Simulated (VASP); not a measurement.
# ZnO (zincite) with r2SCAN + rVV10: from relaxation to properties, part 5 of 7

How well does r2SCAN + rVV10 reproduce what experiment finds for ZnO (zincite)? The cell is relaxed first, and properties follow on it. Left out of this account: 1 further run (core levels: core levels are not valid at this level). The start is a cell from a database of measured crystal structures.

VASP 6.6.1, plane waves and PAW; the level of theory is named at each step.

So far, gap on the k-mesh (eV): step 2 (relaxing cell and atoms (r2SCAN + rVV10)) 1.18; step 5 (density of states (r2SCAN + rVV10)) 1.18. The relaxed cell has a = 3.234, c = 5.207 Å (conventional setting).

### Step 6. Zone-centre phonons (r2SCAN + rVV10) (continued)

Level of this step: r2SCAN with rVV10; plane waves and PAW (Zn, O) (VASP).

From OUTCAR (step 6):

```text
   NELECT =      36.0000    total number of electrons

 E-fermi :   1.1739

 k-point     1 :       0.0000    0.0000    0.0000
  band No.  band energies     occupation
    ...
     14       0.0905      2.00000
     15       0.0906      2.00000
     16       0.8326      2.00000
     17       0.9210      2.00000
     18       0.9211      2.00000
     19       2.1018      0.00000
     20       6.7658      0.00000
     21       9.7094      0.00000
     22      14.6249      0.00000
     23      14.6251      0.00000
    ...

  Total       -0.0600235     -0.0600235      0.1531047      0.0000000      0.0000000      0.0000000
  in kB       -2.0397636     -2.0397636      5.2029199      0.0000000      0.0000000      0.0000000
  external PRESSURE =       0.3744643 kB  Pullay stress =       0.0000000 kB

 POSITION                                       TOTAL-FORCE (eV/Angst)
 -----------------------------------------------------------------------------------
     -0.00000      1.86691      2.60033        -0.000000      0.000000     -0.021352
      1.61679      0.93345      5.20363         0.000000      0.000000     -0.071950
      1.61679      0.93345      1.96132        -0.000000     -0.000000      0.181661
     -0.00000      1.86691      4.57962        -0.000000      0.000000     -0.088359
 -----------------------------------------------------------------------------------
    total drift:                               -0.000000      0.000002     -0.060867

  FREE ENERGIE OF THE ION-ELECTRON SYSTEM (eV)
  ---------------------------------------------------
  free  energy   TOTEN  =       -35.2491771438 eV

  energy  without entropy=      -35.2491771438  energy(sigma->0) =      -35.24917714

 Eigenvectors and eigenvalues of the dynamical matrix
 ----------------------------------------------------

   1 f  =   16.474330 THz   103.511268 2PiTHz  549.524497 cm-1    68.132324 meV
             X         Y         Z           dx          dy          dz
     -0.000000  1.866909  2.600330    -0.000000   -0.000000   -0.082580
      1.616790  0.933454  5.203628     0.000000    0.000000    0.082580
      1.616790  0.933454  1.976321     0.000000    0.000000   -0.702268
     -0.000000  1.866909  4.579619    -0.000000   -0.000000    0.702268

   2 f  =   13.254654 THz    83.281450 2PiTHz  442.127679 cm-1    54.816821 meV
             X         Y         Z           dx          dy          dz
     -0.000000  1.866909  2.600330     0.212742   -0.157679    0.000000
      1.616790  0.933454  5.203628    -0.212742    0.157679   -0.000000
      1.616790  0.933454  1.976321    -0.526744    0.390409   -0.000000
     -0.000000  1.866909  4.579619     0.526744   -0.390409   -0.000000

   3 f  =   13.254654 THz    83.281450 2PiTHz  442.127679 cm-1    54.816821 meV
             X         Y         Z           dx          dy          dz
     -0.000000  1.866909  2.600330     0.157679    0.212742   -0.000000
      1.616790  0.933454  5.203628    -0.157679   -0.212742   -0.000000
      1.616790  0.933454  1.976321    -0.390409   -0.526744    0.000000
     -0.000000  1.866909  4.579619     0.390409    0.526744    0.000000

   4 f  =   12.201789 THz    76.666100 2PiTHz  407.007862 cm-1    50.462521 meV
             X         Y         Z           dx          dy          dz
     -0.000000  1.866909  2.600330    -0.249083    0.184611    0.000000
      1.616790  0.933454  5.203628    -0.249083    0.184611   -0.000000
      1.616790  0.933454  1.976321     0.510568   -0.378414   -0.000000
     -0.000000  1.866909  4.579619     0.510568   -0.378414   -0.000000

   5 f  =   12.201789 THz    76.666100 2PiTHz  407.007862 cm-1    50.462521 meV
             X         Y         Z           dx          dy          dz
     -0.000000  1.866909  2.600330    -0.184611   -0.249083   -0.000000
      1.616790  0.933454  5.203628    -0.184611   -0.249083   -0.000000
      1.616790  0.933454  1.976321     0.378414    0.510568    0.000000
     -0.000000  1.866909  4.579619     0.378414    0.510568    0.000000

   6 f  =   11.501494 THz    72.266018 2PiTHz  383.648543 cm-1    47.566336 meV
             X         Y         Z           dx          dy          dz
     -0.000000  1.866909  2.600330    -0.000000   -0.000000    0.324867
      1.616790  0.933454  5.203628    -0.000000   -0.000000    0.324867
      1.616790  0.933454  1.976321     0.000000    0.000000   -0.628062
     -0.000000  1.866909  4.579619     0.000000    0.000000   -0.628062

   7 f  =    8.178270 THz    51.385586 2PiTHz  272.797721 cm-1    33.822592 meV
             X         Y         Z           dx          dy          dz
     -0.000000  1.866909  2.600330    -0.000000    0.000000   -0.702268
      1.616790  0.933454  5.203628    -0.000000    0.000000    0.702268
      1.616790  0.933454  1.976321     0.000000   -0.000000    0.082580
     -0.000000  1.866909  4.579619     0.000000   -0.000000   -0.082580

   8 f  =    2.617131 THz    16.443918 2PiTHz   87.298086 cm-1    10.823578 meV
             X         Y         Z           dx          dy          dz
     -0.000000  1.866909  2.600330     0.526757   -0.390391    0.000000
      1.616790  0.933454  5.203628    -0.526757    0.390391    0.000000
      1.616790  0.933454  1.976321     0.212747   -0.157671    0.000000
     -0.000000  1.866909  4.579619    -0.212747    0.157671    0.000000

   9 f  =    2.617131 THz    16.443918 2PiTHz   87.298086 cm-1    10.823578 meV
             X         Y         Z           dx          dy          dz
     -0.000000  1.866909  2.600330     0.390391    0.526757   -0.000000
      1.616790  0.933454  5.203628    -0.390391   -0.526757   -0.000000
      1.616790  0.933454  1.976321     0.157671    0.212747   -0.000000
     -0.000000  1.866909  4.579619    -0.157671   -0.212747   -0.000000

  10 f/i=    0.066867 THz     0.420136 2PiTHz    2.230436 cm-1     0.276539 meV
             X         Y         Z           dx          dy          dz
     -0.000000  1.866909  2.600330    -0.362558   -0.521946   -0.000000
      1.616790  0.933454  5.203628    -0.362558   -0.521946   -0.000000
      1.616790  0.933454  1.976321    -0.176876   -0.254634   -0.000000
     -0.000000  1.866909  4.579619    -0.176876   -0.254634   -0.000000

  11 f/i=    0.066867 THz     0.420136 2PiTHz    2.230436 cm-1     0.276539 meV
             X         Y         Z           dx          dy          dz
     -0.000000  1.866909  2.600330    -0.521946    0.362558    0.000000
      1.616790  0.933454  5.203628    -0.521946    0.362558    0.000000
      1.616790  0.933454  1.976321    -0.254634    0.176876    0.000000
     -0.000000  1.866909  4.579619    -0.254634    0.176876    0.000000

  12 f/i=    0.206936 THz     1.300216 2PiTHz    6.902634 cm-1     0.855817 meV
             X         Y         Z           dx          dy          dz
     -0.000000  1.866909  2.600330    -0.000000    0.000000   -0.628062
      1.616790  0.933454  5.203628    -0.000000    0.000000   -0.628062
      1.616790  0.933454  1.976321    -0.000000    0.000000   -0.324867
     -0.000000  1.866909  4.579619    -0.000000    0.000000   -0.324867

 ELASTIC MODULI CONTR FROM IONIC RELAXATION (kBar)
 Direction    XX          YY          ZZ          XY          YZ          ZX
 --------------------------------------------------------------------------------
 XX        -904.4131    415.7113    447.6286      0.0000     -0.0000      0.0000
 YY         415.7113   -904.4131    447.6286      0.0000      0.0000     -0.0000
 ZZ         447.6286    447.6286   -820.0148     -0.0000     -0.0000      0.0000
 XY           0.0000      0.0000     -0.0000   -660.0622      0.0000     -0.0000
 YZ          -0.0000      0.0000     -0.0000      0.0000   -227.9772      0.0000
 ZX           0.0000     -0.0000      0.0000     -0.0000      0.0000   -227.8390
 --------------------------------------------------------------------------------

[... 9 parts as in an earlier step ...]

[... 8 further parts left out ...]
```

CONTCAR:

```
ZnO
   1.00000000000000
     3.2335807288999998    0.0000000000000000    0.0000000000000000
    -1.6167903644999999    2.8003630564000002    0.0000000000000000
     0.0000000000000000    0.0000000000000000    5.2065965983000000
  Zn              O
     2     2
Direct
     0.3333333332999970    0.6666666667000030    0.4994298288999985
     0.6666666667000030    0.3333333332999970    0.9994298288999985
     0.6666666667000029    0.3333333332999970    0.3766992104346615
     0.3333333332999970    0.6666666667000030    0.8795801711000024
```

The last energy, forces, stress and levels in OUTCAR belong to the last displaced cell, not to the cell of POSCAR.

This step gave:

| Property | Result |
| --- | --- |
| bands | 24 |
| irreducible k-points | 30 |
| pressure of the cell | 0.03114 GPa |
| largest force of the cell | 0.007313 eV/Å |

Transverse limit, no LO-TO splitting. Modes at Γ, with each element's share of the kinetic energy (negative means imaginary):

```
mode  frequency (cm⁻¹)  symmetry  Zn %  O %
   1              -6.9  acoustic    79   21
   2              -2.2  acoustic    81   19
   3              -2.2  acoustic    81   19
   4              87.3        E2    86   14
   5              87.3        E2    86   14
   6             272.8         B    99    1
   7             383.6        A1    21   79
   8             407.0        E1    19   81
   9             407.0        E1    19   81
  10             442.1        E2    14   86
  11             442.1        E2    14   86
  12             549.5         B     1   99
```

Displacements in mode 4 (87.3 cm⁻¹), the largest set to 1:
```
Zn1  0.74  1.00  0.00
Zn2 -0.74 -1.00  0.00
O3   0.61  0.82  0.00
O4  -0.61 -0.82  0.00
```

Displacements in mode 12 (549.5 cm⁻¹), the largest set to 1:
```
Zn1  0.00  0.00 -0.06
Zn2  0.00  0.00  0.06
O3   0.00  0.00 -1.00
O4   0.00  0.00  1.00
```

The three acoustic modes lie within 6.9 cm⁻¹ of zero, and all others are real. By the characters of their eigenvectors the optical modes sort into (cm⁻¹) Raman active: E2 87, A1 384, E1 407, E2 442; infrared active: A1 384, E1 407; silent: B 273, B 550. B labels carry no number here, since it depends on the setting of the axes.

Wall times in the study that this comes from, which may hold more runs than are used here (VASP, ZnO, 4 atoms, cutoff 520 eV), all on 4 MPI ranks of AMD EPYC 7R43 (Zen 3), shared host:

| run | level | k-mesh | wall time |
| --- | --- | --- | --- |
| cell relaxation | r2SCAN+rVV10 | 8×8×5 | 5.2 min |
| SCF | r2SCAN+rVV10 | 8×8×5 | 57 s |
| SCF and bands | r2SCAN+rVV10 | 8×8×5 | 3 min |
| SCF and DOS | r2SCAN+rVV10 | 12×12×7 | 2.5 min |
| finite displacements | r2SCAN+rVV10 | 8×8×5 | 18 min |
| SCF and optical response | r2SCAN+rVV10 | 12×12×7 | 5.7 min |
| SCF | r2SCAN | 5×5×3 | 31 s |
| SCF and bands | TB-mBJ | 8×8×5 | 2.7 min |

(Part 5 of 7 ends here.)

[Lines on the potential files, build, host, timing and source positions are cut from VASP's logs without a mark.]

[Logs are printed without paths, hosts, clocks, repeated set-up lines and the standing remarks that a program may print on its own settings, such as how far it seeks lower states.]

[Hosts, paths, dates, database ids (printed as entryN), source tags and the programs' standing remarks are cut or masked in the printed files.]

[A measured line is paired with the nearest computed mode of its activity, which favours agreement.]

[In band tables of VASP the shares of atoms and orbitals are scaled to a sum of 1 inside the atoms' spheres.]
